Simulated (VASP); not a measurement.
# Driving VASP from ASE on CdGeAs2, part 4 of 4

Do ASE scripts that read CdGeAs2 from different structure formats give one answer, and do several routes find one equilibrium volume? All runs use PBEsol. Left out of this account: 1 further run (fields: a reference on another mesh). The start is a computed cell from the Materials Project.

VASP 6.6.1; PBEsol; plane waves and PAW (Cd, Ge_d, As).

So far. Step 4 (Relaxing cell and atoms (PBEsol, through ASE)): It ends with a largest force of 0.002 eV/Å and a pressure of 0.00 GPa. Step 5 (Equation of state by an ASE loop (PBEsol)): The fitted volume lies +0.51 % from the relaxed one.

### Step 6. Relaxation driven by ASE (PBEsol)

Here ASE drives the relaxation and calls VASP for forces and stress at each step.

The input, run.py:

```python
import numpy as np
from ase.calculators.vasp import Vasp
from ase import Atoms
from ase.optimize import BFGS
from ase.filters import FrechetCellFilter

atoms = Atoms(['Cd', 'Cd', 'Ge', 'Ge', 'As', 'As', 'As', 'As'],
              cell=[[-2.98887456, 2.98887456, 5.66429668], [2.98887456, -2.98887456, 5.66429668], [2.98887456, 2.98887456, -5.66429668]],
              scaled_positions=[[0.25, 0.75, 0.5], [0.5, 0.5, 0.0], [0.0, 0.0, 0.0], [0.75, 0.25, 0.5], [0.875, 0.34621757, 0.97121757], [0.65378243, 0.625, 0.52878243], [0.375, 0.90378243, 0.02878243], [0.09621757, 0.125, 0.47121757]],
              pbc=True)

calc = Vasp(
    xc='pbesol',
    pp='PBE',
    prec='Accurate',
    encut=410,
    ediff=1e-06,
    nelm=100,
    ismear=-1,
    sigma=0.05,
    lreal=False,
    algo='Normal',
    nbands=44,
    lorbit=11,
    lwave=False,
    lcharg=False,
    kpar=8,
    isif=2,
    pp_version='64',
    setups={'Cd': '', 'Ge': '_d', 'As': ''},
    kpts=(7, 7, 7),
    gamma=True,
    txt='vasp.out',
)
atoms.calc = calc

BFGS(FrechetCellFilter(atoms)).run(fmax=0.02, steps=30)
print("cell (A, degrees):", np.round(atoms.cell.cellpar(), 4))
print("volume (A^3):", round(atoms.get_volume(), 4))
print("energy (eV):", round(atoms.get_potential_energy(), 6))
print("Fermi level (eV):", round(calc.get_fermi_level(), 4))
print("forces (eV/A):")
print(np.round(atoms.get_forces(), 4))
print("stress (GPa, Voigt, tension positive):", np.round(atoms.get_stress() * 160.21766, 3))
```

Potentials, in the order of the species: Cd, Ge_d and As (PBE family, release 64).

The run is started by

```console
export ASE_VASP_COMMAND="mpirun -np 8 vasp_std"
python run.py
```

Output:

```text
Step     Time          Energy          fmax
BFGS:    0 --:--:--      -33.117827        0.165790
BFGS:    1 --:--:--      -33.119600        0.144525
BFGS:    2 --:--:--      -33.126328        0.075911
BFGS:    3 --:--:--      -33.126462        0.071418
BFGS:    4 --:--:--      -33.126210        0.012342
cell (A, degrees): [  7.0371   7.0371   7.0371 130.0004 130.0004  73.4061]
volume (A^3): 199.6008
energy (eV): -33.125806
Fermi level (eV): 3.0354
forces (eV/A):
[[-0.      0.     -0.    ]
 [-0.     -0.     -0.    ]
 [-0.     -0.     -0.    ]
 [-0.      0.      0.    ]
 [ 0.0008 -0.     -0.    ]
 [-0.     -0.0008 -0.    ]
 [-0.0008  0.     -0.    ]
 [-0.      0.0008 -0.    ]]
stress (GPa, Voigt, tension positive): [ 0.018  0.018 -0.079 -0.    -0.    -0.   ]
```

It took 7.8 min on 8 MPI ranks of AMD EPYC 7R43, shared host; peak memory 3.6 GiB.

The INCAR that ASE wrote:

```
ENCUT = 410.000000
SIGMA = 0.050000
EDIFF = 1.00e-06
ALGO = Normal
GGA = PS
PREC = Accurate
ISIF = 2
ISMEAR = -1
KPAR = 8
LORBIT = 11
NBANDS = 44
NELM = 100
LCHARG = .FALSE.
LWAVE = .FALSE.
LREAL = .FALSE.
```

ASE turned this into the KPOINTS:

```
KPOINTS created by Atomic Simulation Environment
0
Gamma
7 7 7
0 0 0
```

vasp.out (the last of its runs):

```text
[... set-up lines as in an earlier step ...]
 entering main loop
       N       E                     dE             d eps       ncg     rms          rms(c)
DAV:   1     0.637529627648E+03    0.63753E+03   -0.29210E+04  4432   0.234E+03
DAV:   2     0.643355492010E+02   -0.57319E+03   -0.55625E+03  3560   0.729E+02
DAV:   3    -0.287714983632E+02   -0.93107E+02   -0.91772E+02  3984   0.168E+02
DAV:   4    -0.340189868940E+02   -0.52475E+01   -0.52268E+01  4148   0.468E+01
DAV:   5    -0.341331560590E+02   -0.11417E+00   -0.11407E+00  4112   0.693E+00    0.870E+00
DAV:   6    -0.332361138102E+02    0.89704E+00   -0.19836E+00  4100   0.120E+01    0.673E+00
DAV:   7    -0.331371239219E+02    0.98990E-01   -0.80096E-01  4196   0.375E+00    0.282E+00
DAV:   8    -0.331276224710E+02    0.95015E-02   -0.10527E-01  4000   0.265E+00    0.549E-01
DAV:   9    -0.331263846326E+02    0.12378E-02   -0.16845E-02  4192   0.129E+00    0.118E-01
DAV:  10    -0.331261376072E+02    0.24703E-03   -0.18705E-03  3900   0.364E-01    0.465E-02
DAV:  11    -0.331262379712E+02   -0.10036E-03   -0.76277E-04  4212   0.153E-01    0.373E-02
DAV:  12    -0.331262072490E+02    0.30722E-04   -0.18458E-04  3504   0.104E-01    0.150E-02
DAV:  13    -0.331262117050E+02   -0.44560E-05   -0.10331E-05  3616   0.222E-02    0.845E-03
DAV:  14    -0.331262097664E+02    0.19386E-05   -0.74880E-06  3788   0.218E-02    0.881E-04
DAV:  15    -0.331262097812E+02   -0.14854E-07   -0.11835E-06  2416   0.489E-03
   1 F= -.33126210E+02 E0= -.33125806E+02  d E =-.807643E-03
```

OUTCAR, selected parts (step 6):

```text
   ENCUT  =  410.0 eV  30.13 Ry    5.49 a.u.  11.62 11.62 11.62*2*pi/ulx,y,z

   NELECT =      72.0000    total number of electrons

 E-fermi :   3.0354

 k-point     1 :       0.0000    0.0000    0.0000
  band No.  band energies     occupation
    ...
     33       0.7350      2.00000
     34       2.7359      1.99500
     35       2.8214      1.97265
     36       2.8214      1.97265
     37       3.0457      0.89679
     38       4.1668      0.00000
     39       4.5936      0.00000
     40       5.8168      0.00000
     41       5.8168      0.00000
     42       6.1940      0.00000
    ...

  Total       -0.0225907     -0.0225907      0.0987347      0.0000000     -0.0000000      0.0000000
  in kB       -0.1813331     -0.1813331      0.7925341      0.0000000     -0.0000000      0.0000000
  external PRESSURE =       0.1432893 kB  Pullay stress =       0.0000000 kB

 POSITION                                       TOTAL-FORCE (eV/Angst)
 -----------------------------------------------------------------------------------
      2.97397      0.00000      2.82097        -0.000000      0.000000     -0.000000
      0.00000      0.00000      5.64194        -0.000000     -0.000000     -0.000000
      0.00000      0.00000      0.00000        -0.000000     -0.000000     -0.000000
      0.00000      2.97397      2.82097        -0.000000      0.000000      0.000000
      1.33467      4.46096      1.41048         0.000801     -0.000000     -0.000000
      1.48699      1.63930      4.23145        -0.000000     -0.000801     -0.000000
      1.63930     -1.48699      7.05242        -0.000801      0.000000     -0.000000
      1.48699      1.33467     -1.41048        -0.000000      0.000801     -0.000000
 -----------------------------------------------------------------------------------
    total drift:                               -0.000006     -0.000006     -0.000000

  FREE ENERGIE OF THE ION-ELECTRON SYSTEM (eV)
  ---------------------------------------------------
  free  energy   TOTEN  =       -33.1262097812 eV

  energy  without entropy=      -33.1254021380  energy(sigma->0) =      -33.12580596

[... 4 parts as in an earlier step ...]

[... 12 further parts left out ...]
```

Numbers from this step:

- optimizer steps: 4
- volume after bfgs: 24.95 Å³/atom

### Step 7. Side by side

| run | atoms | mesh | energy (eV/atom) | pressure (GPa) |
| --- | --- | --- | --- | --- |
| ASE, structure typed into the script | 8 | 7×7×7 | -4.13968 | -0.772 |
| ASE, structure read from a CIF with its space group | 16 | 5×5×3 | -4.13957 | -0.759 |

### Step 8. A single point (PBEsol, through ASE), changed input

This run is made with a changed input; what comes of it follows.

The input, run.py:

```python
import numpy as np
from ase.calculators.vasp import Vasp
from ase import Atoms
from ase.dft.bandgap import bandgap

atoms = Atoms(['Cd', 'Cd', 'Ge', 'Ge', 'As', 'As', 'As', 'As'],
              cell=[[-5.64815, 5.64815, 10.70397], [5.64815, -5.64815, 10.70397], [5.64815, 5.64815, -10.70397]],
              scaled_positions=[[0.25, 0.75, 0.5], [0.5, 0.5, 0.0], [0.0, 0.0, 0.0], [0.75, 0.25, 0.5], [0.875, 0.34621757, 0.97121757], [0.65378243, 0.625, 0.52878243], [0.375, 0.90378243, 0.02878243], [0.09621757, 0.125, 0.47121757]],
              pbc=True)

calc = Vasp(
    xc='pbesol',
    pp='PBE',
    prec='Accurate',
    encut=410,
    ediff=1e-06,
    nelm=51,
    ismear=-1,
    sigma=0.05,
    lreal=False,
    algo='Normal',
    nbands=44,
    lorbit=11,
    lwave=False,
    lcharg=False,
    kpar=8,
    isif=2,
    pp_version='64',
    setups={'Cd': '', 'Ge': '_d', 'As': ''},
    kpts=(3, 3, 3),
    gamma=True,
    txt='vasp.out',
)
atoms.calc = calc

print("energy (eV):", round(atoms.get_potential_energy(), 6))
print("Fermi level (eV):", round(calc.get_fermi_level(), 4))
print("forces (eV/A):")
print(np.round(atoms.get_forces(), 4))
print("stress (GPa, Voigt, tension positive):", np.round(atoms.get_stress() * 160.21766, 3))
gap, p1, p2 = bandgap(calc, direct=False)
print("gap on the mesh (eV):", round(gap, 4))
```

Output:

```text
energy (eV): -4.887361
Fermi level (eV): -3.8142
forces (eV/A):
[[-0.      0.      0.    ]
 [ 0.      0.     -0.    ]
 [-0.      0.     -0.    ]
 [-0.      0.     -0.    ]
 [-0.4374  0.     -0.    ]
 [-0.      0.4374  0.    ]
 [ 0.4374  0.      0.    ]
 [ 0.     -0.4374 -0.    ]]
stress (GPa, Voigt, tension positive): [ 0.897  0.897  0.886  0.     0.    -0.   ]
gap on the mesh (eV): 0.0047
```

Run time: 3.9 min. Hardware: 8 MPI ranks; peak memory 11 GiB.

ASE turned this into the INCAR:

```
ENCUT = 410.000000
SIGMA = 0.050000
EDIFF = 1.00e-06
ALGO = Normal
GGA = PS
PREC = Accurate
ISIF = 2
ISMEAR = -1
KPAR = 8
LORBIT = 11
NBANDS = 44
NELM = 51
LCHARG = .FALSE.
LWAVE = .FALSE.
LREAL = .FALSE.
```

The KPOINTS that ASE wrote:

```
KPOINTS created by Atomic Simulation Environment
0
Gamma
3 3 3
0 0 0
```

vasp.out:

```text
[... set-up lines as in an earlier step ...]
 entering main loop
       N       E                     dE             d eps       ncg     rms          rms(c)
DAV:   1     0.448639235143E+03    0.44864E+03   -0.22679E+04   648   0.105E+03
DAV:   2     0.514587770038E+02   -0.39718E+03   -0.38923E+03   732   0.225E+02
DAV:   3    -0.477463018868E+01   -0.56233E+02   -0.55244E+02   668   0.101E+02
DAV:   4    -0.714849289667E+01   -0.23739E+01   -0.22418E+01   632   0.228E+01
DAV:   5    -0.730097792426E+01   -0.15249E+00   -0.14872E+00   796   0.484E+00    0.599E+00
DAV:   6    -0.103246780859E+02   -0.30237E+01   -0.31298E+01   692   0.720E+00    0.134E+01
DAV:   7    -0.539590942044E+01    0.49288E+01   -0.36891E+01   696   0.683E+00    0.306E+00
DAV:   8    -0.519392225846E+01    0.20199E+00   -0.96753E-01   552   0.237E+00    0.221E+00
DAV:   9    -0.513621517216E+01    0.57707E-01   -0.43010E-01   752   0.699E-01    0.109E+00
DAV:  10    -0.513231041309E+01    0.39048E-02   -0.39737E-02   604   0.474E-01    0.868E-01
DAV:  11    -0.512648915540E+01    0.58213E-02   -0.17502E-01   736   0.378E-01    0.605E-01
DAV:  12    -0.512450892314E+01    0.19802E-02   -0.13288E-02   652   0.297E-01    0.338E-01
DAV:  13    -0.512340374159E+01    0.11052E-02   -0.38122E-03   720   0.156E-01    0.189E-01
DAV:  14    -0.512311919943E+01    0.28454E-03   -0.47147E-03   724   0.817E-02    0.530E-02
DAV:  15    -0.512309447143E+01    0.24728E-04   -0.29756E-04   672   0.511E-02    0.149E-02
DAV:  16    -0.512310327000E+01   -0.87986E-05   -0.88416E-05   700   0.255E-02    0.160E-02
DAV:  17    -0.512309543334E+01    0.78367E-05   -0.15189E-05   600   0.124E-02    0.345E-03
DAV:  18    -0.512309755693E+01   -0.21236E-05   -0.50041E-06   476   0.559E-03    0.654E-03
DAV:  19    -0.512309658649E+01    0.97044E-06   -0.98836E-07   336   0.284E-03
   1 F= -.51230966E+01 E0= -.48873607E+01  d E =-.471472E+00
```

From OUTCAR (step 8):

```text
   k-points           NKPTS =      6   k-points in BZ     NKDIM =      6   number of bands    NBANDS=     44

   ENCUT  =  410.0 eV  30.13 Ry    5.49 a.u.  22.05 22.05 22.05*2*pi/ulx,y,z

   NELECT =      72.0000    total number of electrons

 E-fermi :  -3.8142

 k-point     1 :       0.0000    0.0000    0.0000
  band No.  band energies     occupation
    ...
     34      -3.9051      1.72107
     35      -3.8184      1.04256
     36      -3.8184      1.04253
     37      -3.8127      0.98553
     38      -3.7657      0.55017
     39      -3.7190      0.25952
     40      -3.7115      0.22730
     41      -3.3343      0.00014
     42      -3.3343      0.00014
     43      -3.2617      0.00003
    ...

  Total       -7.6512062     -7.6512062     -7.5565153      0.0000000      0.0000000     -0.0000000
  in kB       -8.9747668     -8.9747668     -8.8636956      0.0000000      0.0000000     -0.0000000
  external PRESSURE =      -8.9377431 kB  Pullay stress =       0.0000000 kB

 POSITION                                       TOTAL-FORCE (eV/Angst)
 -----------------------------------------------------------------------------------
      5.64815      0.00000      5.35198        -0.000000      0.000000      0.000000
      0.00000      0.00000     10.70397         0.000000      0.000000     -0.000000
      0.00000      0.00000      0.00000        -0.000000      0.000000     -0.000000
      0.00000      5.64815      5.35198        -0.000000      0.000000     -0.000000
      2.49894      8.47222      2.67599        -0.437409      0.000000     -0.000000
      2.82408      3.14921      8.02798        -0.000000      0.437409      0.000000
      3.14921     -2.82408     13.37996         0.437409      0.000000      0.000000
      2.82408      2.49894     -2.67599         0.000000     -0.437409     -0.000000
 -----------------------------------------------------------------------------------
    total drift:                               -0.000006     -0.000006     -0.000029

  FREE ENERGIE OF THE ION-ELECTRON SYSTEM (eV)
  ---------------------------------------------------
  free  energy   TOTEN  =        -5.1230965865 eV

  energy  without entropy=       -4.6516247435  energy(sigma->0) =       -4.88736067

[... 2 parts as in an earlier step ...]

[... 13 further parts left out ...]
```

Convergence was reached, but on settings outside the sound range, so the numbers are no properties of the crystal.

The fault in the input: cell typed in bohr. POSCAR is in ångström: multiply bohr by 0.529.

### Step 9. Summary of results

| Quantity | Value |
| --- | --- |
| energy, ASE, structure typed into the script | -4.13968 eV/atom |
| energy, ASE, structure read from a CIF with its space group | -4.13957 eV/atom |
| volume from VASP's own relaxation | 24.96 Å³/atom |
| volume from the fit of the ASE volume loop | 25.09 Å³/atom |
| volume from BFGS in ASE | 24.95 Å³/atom |

What this shows: With the structure read from a CIF with its space group, ASE's run differs from the first script by +0.1 meV an atom, on the larger cell and its own mesh. The routes to the equilibrium volume agree within 0.55 %. VASP's relaxation keeps the plane waves of its start, while ASE starts VASP afresh at each cell, and a loop at fixed shape can't relax anything but the volume.

[Lines on the potential files, build, host, timing and source positions are cut from VASP's logs without a mark.]

[Logs are printed without paths, hosts, clocks, repeated set-up lines and the standing remarks that a program may print on its own settings, such as how far it seeks lower states.]

[Hosts, paths, dates, database ids (printed as entryN), source tags and the programs' standing remarks are cut or masked in the printed files.]

[A measured line is paired with the nearest computed mode of its activity, which favours agreement.]

[In band tables of VASP the shares of atoms and orbitals are scaled to a sum of 1 inside the atoms' spheres.]
